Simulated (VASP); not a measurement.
# GdP (Fm-3m) in VASP: further runs, part 2 of 2

VASP 6.6.1. The steps go on from the part before.

### 6 Single point, PBEsol, collinear spin, ferromagnetic start

This run uses another cell than the first one, of 24.58 Å³/atom.

File INCAR:

```
ALGO = Normal
EDIFF = 1E-6
ENCUT = 520
GGA = PS
ISIF = 2
ISMEAR = -1
ISPIN = 2
LASPH = True
LCHARG = False
LMAXMIX = 6
LORBIT = 11
LREAL = False
LWAVE = False
MAGMOM = 7 0
NBANDS = 22
NELM = 150
PREC = Accurate
SIGMA = 0.15
```

File KPOINTS:

```
k-points
0
Gamma
  9 9 9
```

File POSCAR:

```
GdP
1.0
    0.0000000000      2.9077046731      2.9077046731
    2.9077046731      0.0000000000      2.9077046731
    2.9077046731      2.9077046731      0.0000000000
Gd P
1 1
Direct
    0.0000000000      0.0000000000      0.0000000000
    0.5000000000      0.5000000000      0.5000000000
```

Potentials or basis: VASP PAW PBE potentials, release 64 (Gd, P).

Started as:

```console
cat potpaw_PBE.64/Gd/POTCAR potpaw_PBE.64/P/POTCAR > POTCAR
mpirun -np 1 vasp_std > vasp.out
```

OUTCAR:

```text
EDIFF = 1E-6
   ENCUT = 520
   GGA = PS
   ISIF = 2
   ISMEAR = -1
   ISPIN = 2
   LASPH = True
   LORBIT = 11
   LREAL = False
   NELM = 150
   PREC = Accurate

 ion  position               nearest neighbor table
   1  0.000  0.000  0.000-   2 2.91   2 2.91   2 2.91   2 2.91   2 2.91   2 2.91
   2  0.500  0.500  0.500-   1 2.91   1 2.91   1 2.91   1 2.91   1 2.91   1 2.91

  LATTYP: Found a face centered cubic cell.
 ALAT       =     5.8154093462

  Lattice vectors:

 A1 = (   0.0000000000,   2.9077046731,   2.9077046731)
 A2 = (   2.9077046731,   0.0000000000,   2.9077046731)
 A3 = (   2.9077046731,   2.9077046731,   0.0000000000)

Analysis of symmetry for initial positions (statically):
=====================================================================
 Subroutine PRICEL returns:
 Original cell was already a primitive cell.

 Routine SETGRP: Setting up the symmetry group for a
 face centered cubic supercell.

 Subroutine GETGRP returns: Found 48 space group operations
 (whereof 48 operations were pure point group operations)
 out of a pool of 48 trial point group operations.

The static configuration has the point symmetry O_h .

Analysis of symmetry for dynamics (positions and initial velocities):
=====================================================================
 Subroutine PRICEL returns:
 Original cell was already a primitive cell.

 Routine SETGRP: Setting up the symmetry group for a
 face centered cubic supercell.

 Subroutine GETGRP returns: Found 48 space group operations
 (whereof 48 operations were pure point group operations)
 out of a pool of 48 trial point group operations.

The dynamic configuration has the point symmetry O_h .

Analysis of structural, dynamic, and magnetic symmetry:
=====================================================================
 Subroutine PRICEL returns:
 Original cell was already a primitive cell.

[... 149 lines left out ...]
  ---------------------------------------------------
  free energy    TOTEN  =       -21.00190195 eV

  energy without entropy =      -20.97400049  energy(sigma->0) =      -20.98795122

 E-fermi :   3.6564     XC(G=0): -10.3119

 val. band max:        3.6146097182   @ k =   0.4444   0.4444   0.0000
 cond. band min:       3.7636015745   @ k =   0.1111   0.1111   0.0000
 fundamental gap:      0.1489918563
 Fermi energy:         3.6564279060

 spin component 1

 k-point     1 :       0.0000    0.0000    0.0000
  band No.  band energies     occupation
      1     -40.9430      1.00000
      2     -18.2262      1.00000
      3     -18.2262      1.00000
      4     -18.2262      1.00000
      5      -6.4080      1.00000
      6      -0.5839      1.00000
[... 589 lines left out ...]
     21       9.3800      0.00000
     22      13.6270      0.00000

 [... further k-points ...]

 spin component 2

 k-point     1 :       0.0000    0.0000    0.0000
  band No.  band energies     occupation
      1     -37.8371      1.00000
      2     -16.0071      1.00000
      3     -16.0071      1.00000
      4     -16.0071      1.00000
      5      -6.3682      1.00000
      6       3.4025      0.84463
[... 589 lines left out ...]
     21      10.2866      0.00000
     22      13.8837      0.00000

 [... further k-points ...]

------------------------ aborting loop because EDIFF is reached ----------------------------------------

  FORCE on cell =-STRESS in cart. coord.  units (eV):
  Direction    XX          YY          ZZ          XY          YZ          ZX
  --------------------------------------------------------------------------------------
  -------------------------------------------------------------------------------------
  Total       -1.8764068     -1.8764068     -1.8764068      0.0000000      0.0000000     -0.0000000
  in kB      -61.1444014    -61.1444014    -61.1444014      0.0000000      0.0000000     -0.0000000
  external PRESSURE =     -61.1444014 kB  Pullay stress =       0.0000000 kB

 VOLUME and BASIS-vectors are now :
 -----------------------------------------------------------------------------
  energy-cutoff  :      520.00
  volume of cell :       49.17
      direct lattice vectors                 reciprocal lattice vectors
     0.000000000  2.907704673  2.907704673    -0.171956941  0.171956941  0.171956941
     2.907704673  0.000000000  2.907704673     0.171956941 -0.171956941  0.171956941
     2.907704673  2.907704673  0.000000000     0.171956941  0.171956941 -0.171956941

 POSITION                                       TOTAL-FORCE (eV/Angst)
 -----------------------------------------------------------------------------------
      0.00000      0.00000      0.00000        -0.000000     -0.000000      0.000000
      2.90770      2.90770      2.90770         0.000000      0.000000     -0.000000
 -----------------------------------------------------------------------------------
    total drift:                                0.000000     -0.000000     -0.000000

  FREE ENERGIE OF THE ION-ELECTRON SYSTEM (eV)
  ---------------------------------------------------
  free  energy   TOTEN  =       -21.0019019550 eV

  energy  without entropy=      -20.9740004907  energy(sigma->0) =      -20.98795122

 total charge

# of ion       s       p       d       f       tot
--------------------------------------------------
    1        2.023   5.603   0.495   7.004  15.125
    2        1.026   1.501   0.000   0.000   2.527
--------------------------------------------------
tot          3.049   7.104   0.495   7.004  17.652

 magnetization (x)

# of ion       s       p       d       f       tot
--------------------------------------------------
    1       -0.005  -0.075   0.072   6.802   6.794
    2       -0.007  -0.049   0.000   0.000  -0.057
--------------------------------------------------
tot         -0.012  -0.124   0.072   6.802   6.737
```

OSZICAR:

```text
N       E                     dE             d eps       ncg     rms          rms(c)
DAV:   1     0.126714577274E+03    0.12671E+03   -0.82650E+03  4394   0.510E+03
DAV:   2     0.573619655252E+00   -0.12614E+03   -0.11096E+03  4398   0.410E+02
DAV:   3    -0.174557892786E+02   -0.18029E+02   -0.17635E+02  4722   0.106E+02
[... 19 lines left out ...]
DAV:  23    -0.210018876552E+02    0.81886E-04   -0.79488E-04  4510   0.968E-01    0.237E-01
DAV:  24    -0.210019678993E+02   -0.80244E-04   -0.30372E-04  6028   0.318E-01    0.180E-01
DAV:  25    -0.210019400872E+02    0.27812E-04   -0.99140E-05  5422   0.171E-01    0.101E-01
DAV:  26    -0.210019075699E+02    0.32517E-04   -0.41348E-05  3992   0.241E-01    0.507E-02
DAV:  27    -0.210019019197E+02    0.56502E-05   -0.29725E-05  5620   0.148E-01    0.673E-02
DAV:  28    -0.210019019550E+02   -0.35250E-07   -0.43979E-06  4726   0.265E-02
   1 F= -.21001902E+02 E0= -.20987951E+02  d E =-.279015E-01  mag=     6.9742
```

Wall time 1.8 min (1 thread of AMD EPYC 9R45 (Zen 5), shared host); peak memory 0.22 GiB.

Results:

| Item | Value |
| --- | --- |
| Free energy | -21.0019 eV |
| Pressure | -6.1 GPa |
| Band gap on the k mesh | zero (filled and empty bands overlap) |
| Net moment | 6.97 μB per cell |
| Site moments | Gd +6.79; P -0.06 μB |
| Valence electrons inside the program's atomic spheres | Gd 15.12; P 2.53 |

Levels at points of the mesh, in eV from the Fermi level:
Spin up:
```
           k point  band 12  band 13  band 14  band 15  band 16  band 17  band 18  band 19
(0.00, 0.00, 0.00)    -4.13     0.65     0.65     0.65     1.34     1.34     1.34     2.09
```
Spin down:
```
           k point  band 5  band 6  band 7  band 8  band 9  band 10  band 11  band 12
(0.00, 0.00, 0.00)  -10.02   -0.25   -0.25   -0.25    0.96     1.17     1.17     1.17
```

Caveat: the cell is stretched beyond the rest volume of this level; the PAW data sets were made with another functional, which shifts forces and pressure a little; spin-orbit coupling is left out, which moves the levels of the heavy elements; a cell with one magnetic atom can't hold antiferromagnetic order, which such compounds often take; semilocal functionals describe open f shells poorly, which spoils levels, moments and volumes. The state reached can hang on the start; a lower one may exist.

### 7 The runs side by side

| cell | gap on the mesh (eV) | pressure (GPa) | moment (μB) |
| --- | --- | --- | --- |
| a = 3.889 Å, angles 60.0°, 2 atoms | none | 8.3 | 6.95 |
| a = 3.947 Å, angles 60.0°, 2 atoms | none | 3.4 | 6.96 |
| a = 4.004 Å, angles 60.0°, 2 atoms | none | -0.4 | 6.97 |
| a = 4.059 Å, angles 60.0°, 2 atoms | none | -3.6 | 6.97 |
| a = 4.112 Å, angles 60.0°, 2 atoms | none | -6.1 | 6.97 |

Alike in all rows: task single point; level PBEsol; potentials or basis VASP PAW PBE potentials, release 64 (Gd, P); spin collinear, ferromagnetic start; k mesh 9 × 9 × 9; cutoff (eV) 520; smearing fermi-dirac 0.15 eV.

Caveats: the PAW data sets were made with another functional, which shifts forces and pressure a little; spin-orbit coupling is left out, which moves the levels of the heavy elements; a cell with one magnetic atom can't hold antiferromagnetic order, which such compounds often take; semilocal functionals describe open f shells poorly, which spoils levels, moments and volumes; the cell is squeezed below the rest volume of this level (at least some runs); the cell is stretched beyond the rest volume of this level (at least some runs).

Total energies depend on the potentials used, so only differences within one code and one set of settings carry meaning.
